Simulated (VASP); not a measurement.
# NaSe (Fm-3m) in VASP: further runs

NaSe is run at these levels: LDA, BLYP, PBEsol; tasks: single point.

Program: VASP 6.6.1. These are calculated values, not measurements. Logs are shortened: lines on timing, memory, paths and dates and some standing lists are left out, and cuts for length are marked.

## Step 1: The cell of the first run

It takes space group Fm-3m (No. 225, cubic). The conventional cell has a = 5.987 Å, b = 5.987 Å, c = 5.987 Å, α = 90.00°, β = 90.00°, γ = 90.00°. Na (site symmetry m-3m) has 6 Se at 2.99 Å within 3.9 Å. Se (site symmetry m-3m) has 6 Na at 2.99 Å within 3.9 Å.

## Step 2: Single point, LDA

INCAR

```
SYSTEM = NaSe
PREC = Accurate
ENCUT = 500
EDIFF = 1E-6
ISMEAR = -1
SIGMA = 0.1
LREAL = .False.
LASPH = .True.
NELM = 120
ALGO = Normal
ISIF = 2
LWAVE = .False.
LCHARG = .True.
LELF = .True.
LVHAR = .True.
NBANDS = 14
GGA_COMPAT = .False.
```

KPOINTS

```
regular mesh
0
Gamma
  8 8 8
  0 0 0
```

POSCAR

```
NaSe
1.0
    0.0000000000      2.9932610000      2.9932610000
    2.9932610000      0.0000000000      2.9932610000
    2.9932610000      2.9932610000      0.0000000000
Na Se
1 1
Direct
    0.0000000000      0.0000000000      0.0000000000
    0.5000000000      0.5000000000      0.5000000000
```

Potentials or basis: VASP PAW LDA potentials, release 64 (Na_pv, Se).

On the command line:

```sh
> cat potpaw_LDA.64/Na_pv/POTCAR potpaw_LDA.64/Se/POTCAR > POTCAR
> mpirun -np 1 vasp_std > vasp.out
```

OUTCAR:

```text
SYSTEM = NaSe
   PREC = Accurate
   ENCUT = 500
   EDIFF = 1E-6
   ISMEAR = -1
   LREAL = .False.
   LASPH = .True.
   NELM = 120
   ISIF = 2

 ion  position               nearest neighbor table
   1  0.000  0.000  0.000-
   2  0.500  0.500  0.500-

  LATTYP: Found a face centered cubic cell.
 ALAT       =     5.9865220000

  Lattice vectors:

 A1 = (   0.0000000000,   2.9932610000,   2.9932610000)
 A2 = (   2.9932610000,   0.0000000000,   2.9932610000)
 A3 = (   2.9932610000,   2.9932610000,   0.0000000000)

Analysis of symmetry for initial positions (statically):
=====================================================================
 Subroutine PRICEL returns:
 Original cell was already a primitive cell.

 Routine SETGRP: Setting up the symmetry group for a
 face centered cubic supercell.

 Subroutine GETGRP returns: Found 48 space group operations
 (whereof 48 operations were pure point group operations)
 out of a pool of 48 trial point group operations.

The static configuration has the point symmetry O_h .

Analysis of symmetry for dynamics (positions and initial velocities):
=====================================================================
 Subroutine PRICEL returns:
 Original cell was already a primitive cell.

 Routine SETGRP: Setting up the symmetry group for a
 face centered cubic supercell.

 Subroutine GETGRP returns: Found 48 space group operations
 (whereof 48 operations were pure point group operations)
 out of a pool of 48 trial point group operations.

The dynamic configuration has the point symmetry O_h .

 Subroutine INISYM returns: Found 48 space group operations
 (whereof 48 operations are pure point group operations),
 and found     1 'primitive' translations

----------------------------------------------------------------------------------------

                                     Primitive cell

  volume of cell :      53.6369

  direct lattice vectors                    reciprocal lattice vectors
     0.000000000  2.993261000  2.993261000    -0.167041898  0.167041898  0.167041898
     2.993261000  0.000000000  2.993261000     0.167041898 -0.167041898  0.167041898
     2.993261000  2.993261000  0.000000000     0.167041898  0.167041898 -0.167041898

  length of vectors
     4.233110302  4.233110302  4.233110302     0.289325055  0.289325055  0.289325055

  position of ions in fractional coordinates (direct lattice)
     0.000000000  0.000000000  0.000000000
     0.500000000  0.500000000  0.500000000

  ion indices of the primitive-cell ions
   primitive index   ion index
                 1           1
                 2           2

----------------------------------------------------------------------------------------

 KPOINTS: regular mesh

Automatic generation of k-mesh.
 Grid dimensions read from file:
 generate k-points for:    8    8    8

 Generating k-lattice:

  Cartesian coordinates                     Fractional coordinates (reciprocal lattice)
    -0.020880237  0.020880237  0.020880237     0.125000000  0.000000000  0.000000000
     0.020880237 -0.020880237  0.020880237     0.000000000  0.125000000  0.000000000
     0.020880237  0.020880237 -0.020880237     0.000000000  0.000000000  0.125000000

  Length of vectors
     0.036165632  0.036165632  0.036165632

  Shift w.r.t. Gamma in fractional coordinates (k-lattice)
     0.000000000  0.000000000  0.000000000

 Subroutine IBZKPT returns following result:
 ===========================================

 Found     29 irreducible k-points:

 Following reciprocal coordinates:
            Coordinates               Weight
  0.000000  0.000000  0.000000      1.000000
  0.125000  0.000000  0.000000      8.000000
  0.250000  0.000000  0.000000      8.000000
  0.375000  0.000000  0.000000      8.000000
  0.500000  0.000000  0.000000      4.000000
  0.125000  0.125000  0.000000      6.000000
[... 16 lines left out ...]
  0.500000  0.250000  0.125000     48.000000
 -0.375000  0.250000  0.125000     24.000000
 [... further k-points ...]
   k-points           NKPTS =     29   k-points in BZ     NKDIM =     29   number of bands    NBANDS=     14
   number of dos      NEDOS =    301   number of ions     NIONS =      2
   total plane-waves  NPLWV =  32768
   dimension x,y,z NGX =    32 NGY =   32 NGZ =   32
   dimension x,y,z NGXF=    64 NGYF=   64 NGZF=   64
   ions per type =               1   1
   NGX,Y,Z   is equivalent  to a cutoff of  12.57, 12.57, 12.57 a.u.
   NGXF,Y,Z  is equivalent  to a cutoff of  25.13, 25.13, 25.13 a.u.
 SYSTEM =  NaSe
   PREC   = accura    normal or accurate (medium, high low for compatibility)
   ISTART =      0    job   : 0-new  1-cont  2-samecut
   ICHARG =      2    charge: 1-file 2-atom 10-const
   ISPIN  =      1    spin polarized calculation?
   LNONCOLLINEAR =      F non collinear calculations
   LSORBIT =      F    spin-orbit coupling
   LASPH  =      T    aspherical Exc in radial PAW
   ENCUT  =  500.0 eV  36.75 Ry    6.06 a.u.   7.72  7.72  7.72*2*pi/ulx,y,z
   NELM   =    120;   NELMIN=  2; NELMDL= -5     # of ELM steps
   EDIFF  = 0.1E-05   stopping-criterion for ELM
   LREAL  =      F    real-space projection
   EDIFFG = 0.1E-04   stopping-criterion for IOM
   NSW    =      0    number of steps for IOM
   IBRION =     -1    ionic relax: 0-MD 1-quasi-New 2-CG
   NFREE  =      0    steps in history (QN), initial steepest desc. (CG)
   ISIF   =      2    stress and relaxation
   ISYM   =      2    0-nonsym 1-usesym 2-fastsym
   POTIM  = 0.5000    time-step for ionic-motion
   TEBEG  =    0.0;   TEEND  =   0.0 temperature during run
   PSTRESS=    0.0 pullay stress
   NELECT =      13.0000    total number of electrons
   NUPDOWN=      -1.0000    fix difference up-down
   EMIN   =  10.00;   EMAX   =-10.00  energy-range for DOS
   EFERMI =   0.00;   METHOD = LEGACY
   ISMEAR =    -1;   SIGMA  =   0.10  broadening in eV -4-tet -1-fermi 0-gaus
   EFERMI_NEDOS =   21; number of points for ismear=-14 and -15
   IALGO  =     38    algorithm
   IMIX   =      4    mixing-type and parameters
     AMIX     =   0.40;   BMIX     =  1.00
     AMIX_MAG =   1.60;   BMIX_MAG =  1.00
  volume/ion in A,a.u.               =      26.82       180.98
  Fermi-wavevector in a.u.,A,eV,Ry     =   1.020708  1.928858 14.175149  1.041844
  Thomas-Fermi vector in A             =   2.154292
   LORBIT       =      0    0 simple, 1 ext, 2 COOP (PROOUT), +10 PAW based schemes
   GGA     = CA    functional components
   LHFCALC =     F    Hartree Fock is set to
   AEXX    =    0.0000 exact exchange contribution
   IVDW    =     0    specifies the selected vdW correction
   LEPSILON=     F    determine dielectric tensor
   LRPA    =     F    only Hartree local field effects (RPA)
 non-spin polarized calculation
  energy-cutoff  :      500.00
  volume of cell :       53.64
 maximum number of plane-waves:      1380
   NGX = 15   NGY = 15   NGZ = 15

 number of electron      13.0000010 magnetization

 Free energy of the ion-electron system (eV)
  ---------------------------------------------------
  ext. energy  EPLUGINS =         0.00000000
  ---------------------------------------------------
  free energy    TOTEN  =        -6.36144334 eV

  energy without entropy =       -6.25361815  energy(sigma->0) =       -6.30753074

 E-fermi :  -0.0762     XC(G=0):  -8.4933

 val. band max:       -0.0967352152   @ k =   0.5000   0.1250   0.0000
 cond. band min:      -0.0752637416   @ k =   0.3750   0.1250   0.0000
 fundamental gap:      0.0214714736
 Fermi energy:        -0.0762193442

 k-point     1 :       0.0000    0.0000    0.0000
  band No.  band energies     occupation
      1     -22.2366      2.00000
      2     -22.2366      2.00000
      3     -22.2366      2.00000
      4     -11.4974      2.00000
      5       0.3640      0.02422
      6       0.3640      0.02422
      7       0.3640      0.02422
      8       3.5303      0.00000
      9       8.5889      0.00000
     10       8.5889      0.00000
     11       8.5889      0.00000
     12      10.8664      0.00000
     13      10.8664      0.00000
     14      11.3797      0.00000

 k-point     2 :       0.1250    0.0000    0.0000
  band No.  band energies     occupation
      1     -22.2389      2.00000
      2     -22.2368      2.00000
      3     -22.2368      2.00000
      4     -11.4365      2.00000
      5      -0.2583      1.72133
      6       0.3045      0.04343
      7       0.3045      0.04343
      8       4.1804      0.00000
      9       8.1217      0.00000
     10       8.7835      0.00000
     11       8.7835      0.00000
     12      10.4220      0.00000
     13      10.4220      0.00000
     14      12.2296      0.00000

 k-point     3 :       0.2500    0.0000    0.0000
  band No.  band energies     occupation
      1     -22.2443      2.00000
      2     -22.2372      2.00000
      3     -22.2372      2.00000
      4     -11.2823      2.00000
      5      -1.3007      1.99999
      6       0.1692      0.15830
      7       0.1692      0.15830
      8       5.0288      0.00000
      9       8.0500      0.00000
     10       8.7737      0.00000
     11       8.7737      0.00000
     12      10.6153      0.00000
     13      10.6153      0.00000
     14      11.8404      0.00000

 k-point     4 :       0.3750    0.0000    0.0000
  band No.  band energies     occupation
      1     -22.2497      2.00000
      2     -22.2376      2.00000
      3     -22.2376      2.00000
      4     -11.1168      2.00000
      5      -2.0969      2.00000
      6       0.0436      0.46364
      7       0.0436      0.46364
      8       5.1835      0.00000
      9       8.4014      0.00000
     10       8.4014      0.00000
     11       9.0389      0.00000
     12      11.3511      0.00000
     13      12.0211      0.00000
     14      12.0211      0.00000

 k-point     5 :       0.5000    0.0000    0.0000
  band No.  band energies     occupation
      1     -22.2519      2.00000
      2     -22.2378      2.00000
      3     -22.2378      2.00000
      4     -11.0444      2.00000
      5      -2.3908      2.00000
      6      -0.0060      0.66250
      7      -0.0060      0.66250
      8       5.1451      0.00000
      9       8.2436      0.00000
     10       8.2436      0.00000
     11       9.6986      0.00000
[... 276 lines left out ...]
 k-point    22 :       0.3750    0.2500    0.1250
  band No.  band energies     occupation
      1     -22.2451      2.00000
      2     -22.2398      2.00000
      3     -22.2379      2.00000
      4     -11.1740      2.00000
      5      -1.4862      2.00000
      6      -0.3848      1.91261
      7      -0.0143      0.69988
      8       6.0240      0.00000
      9       7.0964      0.00000
     10       7.8773      0.00000
     11       9.7085      0.00000
     12      10.1300      0.00000
     13      12.4609      0.00000
     14      14.2293      0.00000

 k-point    23 :       0.5000    0.2500    0.1250
  band No.  band energies     occupation
      1     -22.2479      2.00000
      2     -22.2410      2.00000
      3     -22.2386      2.00000
      4     -11.0451      2.00000
      5      -1.8852      2.00000
      6      -0.7094      1.99645
      7      -0.1767      1.46401
      8       6.3789      0.00000
      9       7.2743      0.00000
     10       7.8869      0.00000
     11       9.4229      0.00000
     12      11.2959      0.00000
     13      13.3640      0.00000
     14      13.9266      0.00000

 k-point    24 :      -0.3750    0.2500    0.1250
  band No.  band energies     occupation
      1     -22.2491      2.00000
      2     -22.2412      2.00000
      3     -22.2390      2.00000
      4     -10.9896      2.00000
      5      -2.0499      2.00000
      6      -0.8153      1.99877
      7      -0.2584      1.72160
      8       6.4036      0.00000
      9       7.0215      0.00000
     10       8.8812      0.00000
     11       9.1785      0.00000
     12      11.5939      0.00000
     13      12.8764      0.00000
     14      14.2667      0.00000

 [... further k-points ...]
[... 5 lines left out ...]
  --------------------------------------------------------------------------------------
  -------------------------------------------------------------------------------------
  Total       -0.9827646     -0.9827646     -0.9827646      0.0000000      0.0000000      0.0000000
  in kB      -29.3559624    -29.3559624    -29.3559624      0.0000000      0.0000000      0.0000000
  external PRESSURE =     -29.3559624 kB  Pullay stress =       0.0000000 kB

 VOLUME and BASIS-vectors are now :
 -----------------------------------------------------------------------------
  energy-cutoff  :      500.00
  volume of cell :       53.64
      direct lattice vectors                 reciprocal lattice vectors
     0.000000000  2.993261000  2.993261000    -0.167041898  0.167041898  0.167041898
     2.993261000  0.000000000  2.993261000     0.167041898 -0.167041898  0.167041898
     2.993261000  2.993261000  0.000000000     0.167041898  0.167041898 -0.167041898

 POSITION                                       TOTAL-FORCE (eV/Angst)
 -----------------------------------------------------------------------------------
      0.00000      0.00000      0.00000         0.000000      0.000000     -0.000000
      2.99326      2.99326      2.99326         0.000000      0.000000      0.000000
 -----------------------------------------------------------------------------------
    total drift:                                0.000000     -0.000000     -0.000000

  FREE ENERGIE OF THE ION-ELECTRON SYSTEM (eV)
  ---------------------------------------------------
  free  energy   TOTEN  =        -6.3614433399 eV

  energy  without entropy=       -6.2536181469  energy(sigma->0) =       -6.30753074
```

Wall time 5.3 s (1 thread of Intel Xeon 6975P-C (Granite Rapids), shared host); peak memory 0.15 GiB.

Results:

```
Free energy            : -6.3614 eV
Pressure               : -2.9 GPa
Band gap on the k mesh : zero (an odd number of electrons rules out a gap without spin polarisation)
```

[end of part 1 of 2]

The gap in the log of VASP goes by the Fermi energy; the results here count the filled bands.